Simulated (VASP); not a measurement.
# GaNi (Pm-3m) in VASP: notebook

GaNi is run at these levels: PBEsol; tasks: single point, relaxation of cell and atoms.

Everything below comes from runs of VASP 6.6.1. Logs are shortened: lines on timing, memory, paths and dates and some standing lists are left out, and cuts for length are marked.

**1. The cell of the first run**

Symmetry: Pm-3m, No. 221, cubic system. The conventional cell has a = 2.901 Å, b = 2.901 Å, c = 2.901 Å, α = 90.00°, β = 90.00°, γ = 90.00°. Within 3.3 Å of Ga (site symmetry m-3m) lie 8 Ni at 2.51 Å and 6 Ga at 2.90 Å. Within 3.3 Å of Ni (site symmetry m-3m) lie 8 Ga at 2.51 Å and 6 Ni at 2.90 Å.

**2. Single point, PBEsol (12.21 Å³/atom)**

Contents of INCAR:

```
  PREC = Accurate
  ENCUT = 520
  EDIFF = 1E-6
  ISMEAR = 0
  SIGMA = 0.1
  LREAL = False
  LASPH = True
  NELM = 100
  ALGO = Normal
  ISIF = 2
  LWAVE = False
  LCHARG = False
  GGA = PS
  NBANDS = 18
```

Contents of KPOINTS:

```
regular mesh
0
Gamma
  14 14 14
```

Contents of POSCAR:

```
GaNi
1.0
    2.9012893521      0.0000000000      0.0000000000
    0.0000000000      2.9012893521      0.0000000000
    0.0000000000      0.0000000000      2.9012893521
Ga Ni
1 1
Direct
    0.0000000000      0.0000000000      0.0000000000
    0.5000000000      0.5000000000      0.5000000000
```

Potentials or basis: VASP PAW PBE potentials, release 64 (Ga_d, Ni).

Run with:

```sh
> cat potpaw_PBE.64/Ga_d/POTCAR potpaw_PBE.64/Ni/POTCAR > POTCAR
> mpirun -np 1 vasp_std > vasp.out
```

OUTCAR:

```text
PREC = Accurate
   ENCUT = 520
   EDIFF = 1E-6
   ISMEAR = 0
   LREAL = False
   LASPH = True
   NELM = 100
   ISIF = 2
   GGA = PS

 ion  position               nearest neighbor table
   1  0.000  0.000  0.000-   2 2.51   2 2.51   2 2.51   2 2.51   2 2.51   2 2.51   2 2.51   2 2.51

   2  0.500  0.500  0.500-   1 2.51   1 2.51   1 2.51   1 2.51   1 2.51   1 2.51   1 2.51   1 2.51

  LATTYP: Found a simple cubic cell.
 ALAT       =     2.9012893521

  Lattice vectors:

 A1 = (   2.9012893521,   0.0000000000,   0.0000000000)
 A2 = (   0.0000000000,   2.9012893521,   0.0000000000)
 A3 = (   0.0000000000,   0.0000000000,   2.9012893521)

Analysis of symmetry for initial positions (statically):
=====================================================================
 Subroutine PRICEL returns:
 Original cell was already a primitive cell.

 Routine SETGRP: Setting up the symmetry group for a
 simple cubic supercell.

 Subroutine GETGRP returns: Found 48 space group operations
 (whereof 48 operations were pure point group operations)
 out of a pool of 48 trial point group operations.

The static configuration has the point symmetry O_h .

Analysis of symmetry for dynamics (positions and initial velocities):
=====================================================================
 Subroutine PRICEL returns:
 Original cell was already a primitive cell.

 Routine SETGRP: Setting up the symmetry group for a
 simple cubic supercell.

 Subroutine GETGRP returns: Found 48 space group operations
 (whereof 48 operations were pure point group operations)
 out of a pool of 48 trial point group operations.

The dynamic configuration has the point symmetry O_h .

 Subroutine INISYM returns: Found 48 space group operations
 (whereof 48 operations are pure point group operations),
 and found     1 'primitive' translations

----------------------------------------------------------------------------------------

                                     Primitive cell

  volume of cell :      24.4215

  direct lattice vectors                    reciprocal lattice vectors
     2.901289352  0.000000000  0.000000000     0.344674343  0.000000000  0.000000000
     0.000000000  2.901289352  0.000000000     0.000000000  0.344674343  0.000000000
     0.000000000  0.000000000  2.901289352     0.000000000  0.000000000  0.344674343

  length of vectors
     2.901289352  2.901289352  2.901289352     0.344674343  0.344674343  0.344674343

  position of ions in fractional coordinates (direct lattice)
     0.000000000  0.000000000  0.000000000
     0.500000000  0.500000000  0.500000000

  ion indices of the primitive-cell ions
   primitive index   ion index
                 1           1
                 2           2

----------------------------------------------------------------------------------------

 KPOINTS: regular mesh

Automatic generation of k-mesh.
 Grid dimensions read from file:
 generate k-points for:   14   14   14

 Generating k-lattice:

  Cartesian coordinates                     Fractional coordinates (reciprocal lattice)
     0.024619596  0.000000000  0.000000000     0.071428571  0.000000000  0.000000000
     0.000000000  0.024619596  0.000000000     0.000000000  0.071428571  0.000000000
     0.000000000  0.000000000  0.024619596     0.000000000  0.000000000  0.071428571

  Length of vectors
     0.024619596  0.024619596  0.024619596

  Shift w.r.t. Gamma in fractional coordinates (k-lattice)
     0.000000000  0.000000000  0.000000000

 Subroutine IBZKPT returns following result:
 ===========================================

 Found    120 irreducible k-points:

 Following reciprocal coordinates:
            Coordinates               Weight
  0.000000  0.000000  0.000000      1.000000
  0.071429  0.000000  0.000000      6.000000
  0.142857  0.000000  0.000000      6.000000
  0.214286  0.000000  0.000000      6.000000
  0.285714  0.000000  0.000000      6.000000
  0.357143  0.000000  0.000000      6.000000
[... 16 lines left out ...]
  0.285714  0.214286  0.000000     24.000000
  0.357143  0.214286  0.000000     24.000000
 [... further k-points ...]
   k-points           NKPTS =    120   k-points in BZ     NKDIM =    120   number of bands    NBANDS=     18
   number of dos      NEDOS =    301   number of ions     NIONS =      2
   total plane-waves  NPLWV =  13824
   dimension x,y,z NGX =    24 NGY =   24 NGZ =   24
   dimension x,y,z NGXF=    48 NGYF=   48 NGZF=   48
   ions per type =               1   1
   NGX,Y,Z   is equivalent  to a cutoff of  13.75, 13.75, 13.75 a.u.
   NGXF,Y,Z  is equivalent  to a cutoff of  27.50, 27.50, 27.50 a.u.
 SYSTEM =  unknown system
   PREC   = accura    normal or accurate (medium, high low for compatibility)
   ISTART =      0    job   : 0-new  1-cont  2-samecut
   ICHARG =      2    charge: 1-file 2-atom 10-const
   ISPIN  =      1    spin polarized calculation?
   LNONCOLLINEAR =      F non collinear calculations
   LSORBIT =      F    spin-orbit coupling
   LASPH  =      T    aspherical Exc in radial PAW
   ENCUT  =  520.0 eV  38.22 Ry    6.18 a.u.   5.39  5.39  5.39*2*pi/ulx,y,z
   NELM   =    100;   NELMIN=  2; NELMDL= -5     # of ELM steps
   EDIFF  = 0.1E-05   stopping-criterion for ELM
   LREAL  =      F    real-space projection
   EDIFFG = 0.1E-04   stopping-criterion for IOM
   NSW    =      0    number of steps for IOM
   IBRION =     -1    ionic relax: 0-MD 1-quasi-New 2-CG
   NFREE  =      0    steps in history (QN), initial steepest desc. (CG)
   ISIF   =      2    stress and relaxation
   ISYM   =      2    0-nonsym 1-usesym 2-fastsym
   POTIM  = 0.5000    time-step for ionic-motion
   TEBEG  =    0.0;   TEEND  =   0.0 temperature during run
   PSTRESS=    0.0 pullay stress
   NELECT =      23.0000    total number of electrons
   NUPDOWN=      -1.0000    fix difference up-down
   EMIN   =  10.00;   EMAX   =-10.00  energy-range for DOS
   EFERMI =   0.00;   METHOD = LEGACY
   ISMEAR =     0;   SIGMA  =   0.10  broadening in eV -4-tet -1-fermi 0-gaus
   EFERMI_NEDOS =   21; number of points for ismear=-14 and -15
   IALGO  =     38    algorithm
   IMIX   =      4    mixing-type and parameters
     AMIX     =   0.40;   BMIX     =  1.00
     AMIX_MAG =   1.60;   BMIX_MAG =  1.00
  volume/ion in A,a.u.               =      12.21        82.40
  Fermi-wavevector in a.u.,A,eV,Ry     =   1.604697  3.032438 35.035720  2.575053
  Thomas-Fermi vector in A             =   2.701161
   LORBIT       =      0    0 simple, 1 ext, 2 COOP (PROOUT), +10 PAW based schemes
   GGA     = PS    functional components
   LHFCALC =     F    Hartree Fock is set to
   AEXX    =    0.0000 exact exchange contribution
   IVDW    =     0    specifies the selected vdW correction
   LEPSILON=     F    determine dielectric tensor
   LRPA    =     F    only Hartree local field effects (RPA)
 non-spin polarized calculation
 Gauss-broadening in eV      SIGMA  =   0.10
  energy-cutoff  :      520.00
  volume of cell :       24.42
 maximum number of plane-waves:       691
 NGX is ok and might be reduce to    24
   NGX = 11   NGY = 11   NGZ = 11

 number of electron      23.0000021 magnetization

 Free energy of the ion-electron system (eV)
  ---------------------------------------------------
  ext. energy  EPLUGINS =         0.00000000
  ---------------------------------------------------
  free energy    TOTEN  =       -10.32128992 eV

  energy without entropy =      -10.31669916  energy(sigma->0) =      -10.31899454

 E-fermi :   9.1134     XC(G=0): -13.1497

 val. band max:        9.0641057937   @ k =   0.4286   0.4286   0.2143
 cond. band min:       9.1134507789   @ k =   0.4286   0.4286   0.3571
 fundamental gap:      0.0493449852
 Fermi energy:         9.1134146086

 k-point     1 :       0.0000    0.0000    0.0000
  band No.  band energies     occupation
      1      -6.0948      2.00000
      2      -6.0948      2.00000
      3      -5.7704      2.00000
      4      -5.7704      2.00000
      5      -5.7704      2.00000
      6      -2.9850      2.00000
[... 10 lines left out ...]
     17      20.4791      0.00000
     18      31.8492      0.00000

 k-point     2 :       0.0714    0.0000    0.0000
  band No.  band energies     occupation
      1      -6.0924      2.00000
      2      -6.0821      2.00000
      3      -5.7752      2.00000
      4      -5.7752      2.00000
      5      -5.7694      2.00000
      6      -2.8907      2.00000
[... 10 lines left out ...]
     17      21.1176      0.00000
     18      30.9028      0.00000

 k-point     3 :       0.1429    0.0000    0.0000
  band No.  band energies     occupation
      1      -6.0856      2.00000
      2      -6.0472      2.00000
      3      -5.7885      2.00000
      4      -5.7885      2.00000
      5      -5.7665      2.00000
      6      -2.6075      2.00000
[... 10 lines left out ...]
     17      23.1919      0.00000
     18      29.2370      0.00000

 k-point     4 :       0.2143    0.0000    0.0000
  band No.  band energies     occupation
      1      -6.0759      2.00000
      2      -5.9984      2.00000
      3      -5.8078      2.00000
      4      -5.8078      2.00000
      5      -5.7624      2.00000
      6      -2.1353      2.00000
[... 375 lines left out ...]
      4      -5.8103      2.00000
      5      -5.7985      2.00000
      6      -1.3067      2.00000
[... 10 lines left out ...]
     17      25.7760      0.00000
     18      26.8655      0.00000

 k-point    23 :       0.2857    0.2143    0.0000
  band No.  band energies     occupation
      1      -6.0135      2.00000
      2      -5.9006      2.00000
      3      -5.8747      2.00000
      4      -5.8295      2.00000
      5      -5.8012      2.00000
      6      -0.6730      2.00000
[... 10 lines left out ...]
     17      25.7398      0.00000
     18      26.3575      0.00000

 k-point    24 :       0.3571    0.2143    0.0000
  band No.  band energies     occupation
      1      -6.0033      2.00000
      2      -5.9292      2.00000
      3      -5.8500      2.00000
      4      -5.8267      2.00000
      5      -5.8003      2.00000
      6       0.1177      2.00000
[... 10 lines left out ...]
     17      24.1871      0.00000
     18      25.2897      0.00000

 [... further k-points ...]
[... 5 lines left out ...]
  --------------------------------------------------------------------------------------
  -------------------------------------------------------------------------------------
  Total       -0.6992336     -0.6992336     -0.6992336      0.0000000      0.0000000     -0.0000000
  in kB      -45.8732714    -45.8732714    -45.8732714      0.0000000      0.0000000     -0.0000000
  external PRESSURE =     -45.8732714 kB  Pullay stress =       0.0000000 kB

 VOLUME and BASIS-vectors are now :
 -----------------------------------------------------------------------------
  energy-cutoff  :      520.00
  volume of cell :       24.42
      direct lattice vectors                 reciprocal lattice vectors
     2.901289352  0.000000000  0.000000000     0.344674343  0.000000000  0.000000000
     0.000000000  2.901289352  0.000000000     0.000000000  0.344674343  0.000000000
     0.000000000  0.000000000  2.901289352     0.000000000  0.000000000  0.344674343

 POSITION                                       TOTAL-FORCE (eV/Angst)
 -----------------------------------------------------------------------------------
      0.00000      0.00000      0.00000         0.000000      0.000000      0.000000
      1.45064      1.45064      1.45064         0.000000      0.000000      0.000000
 -----------------------------------------------------------------------------------
    total drift:                                0.000000      0.000000     -0.000000

  FREE ENERGIE OF THE ION-ELECTRON SYSTEM (eV)
  ---------------------------------------------------
  free  energy   TOTEN  =       -10.3212899157 eV

  energy  without entropy=      -10.3166991617  energy(sigma->0) =      -10.31899454
```

It took 17 s on 1 thread of Intel Xeon 6975P-C (Granite Rapids), shared host; peak memory 0.18 GiB.

What came out:

| Property | Result |
| --- | --- |
| Free energy | -10.3213 eV |
| Pressure | -4.6 GPa |
| Band gap on the k mesh | zero (an odd number of electrons rules out a gap without spin polarisation) |

Levels at points of the mesh, in eV from the Fermi level:
| k point | band 10 | band 11 | band 12 | band 13 | band 14 | band 15 |
| --- | --- | --- | --- | --- | --- | --- |
| (0.00, 0.00, 0.00) | -1.40 | -1.40 | 4.86 | 4.86 | 4.86 | 10.49 |
| (0.50, 0.00, 0.00) | -2.22 | -1.39 | -0.63 | 10.04 | 10.04 | 11.53 |
| (0.50, 0.50, 0.00) | -1.79 | -1.79 | -0.94 | 1.39 | 2.26 | 11.23 |
| (0.50, 0.50, 0.50) | -0.91 | 0.40 | 3.45 | 3.45 | 3.45 | 4.02 |

Caveat: the PAW data sets were made with another functional, which shifts forces and pressure a little.

**3. Single point, PBEsol (12.57 Å³/atom)**

This run uses another cell than the first one, of 12.57 Å³/atom.

Contents of INCAR:

```
  ALGO = Fast
  EDIFF = 1E-6
  ENCUT = 520
  GGA = PS
  ISIF = 2
  ISMEAR = 0
  LASPH = True
  LCHARG = True
  LELF = True
  LREAL = False
  LVHAR = True
  LWAVE = False
  NBANDS = 18
  NELM = 60
  PREC = Accurate
  SIGMA = 0.1
```

Contents of KPOINTS:

```
k-points
0
Gamma
  14 14 14
```

Contents of POSCAR:

```
GaNi
1.0
    2.9291880765      0.0000000000      0.0000000000
    0.0000000000      2.9291880765      0.0000000000
    0.0000000000      0.0000000000      2.9291880765
Ga Ni
1 1
Direct
    0.0000000000      0.0000000000      0.0000000000
    0.5000000000      0.5000000000      0.5000000000
```

Potentials or basis: VASP PAW PBE potentials, release 64 (Ga_d, Ni).

Run with:

```sh
> cat potpaw_PBE.64/Ga_d/POTCAR potpaw_PBE.64/Ni/POTCAR > POTCAR
> mpirun -np 1 vasp_std > vasp.out
```

Run time: 21 s. Hardware: 1 thread of Intel Xeon 6975P-C (Granite Rapids), shared host; peak memory 0.18 GiB.

It converged, with:

```yaml
Free_energy: -10.2917 eV
Pressure: -8.5 GPa
Band_gap_on_the_k_mesh: zero (an odd number of electrons rules out a gap without spin polarisation)
```

Levels at points of the mesh, in eV from the Fermi level:
```tsv
k point	band 9	band 10	band 11	band 12	band 13	band 14	band 15	band 16
(0.00, 0.00, 0.00)	-1.34	-1.34	-1.34	4.78	4.78	4.78	10.33	10.33
(0.50, 0.00, 0.00)	-2.13	-2.13	-1.34	-0.61	9.80	9.80	11.40	11.76
(0.50, 0.50, 0.00)	-2.71	-1.73	-1.73	-0.91	1.28	2.18	10.96	14.59
(0.50, 0.50, 0.50)	-0.88	-0.88	0.23	3.42	3.42	3.42	3.92	3.92
```

Caveat: the PAW data sets were made with another functional, which shifts forces and pressure a little. Spin polarisation is off, so any magnetic state and its effect on volume and gap are missing.

(Part 1 of 2 ends here.)
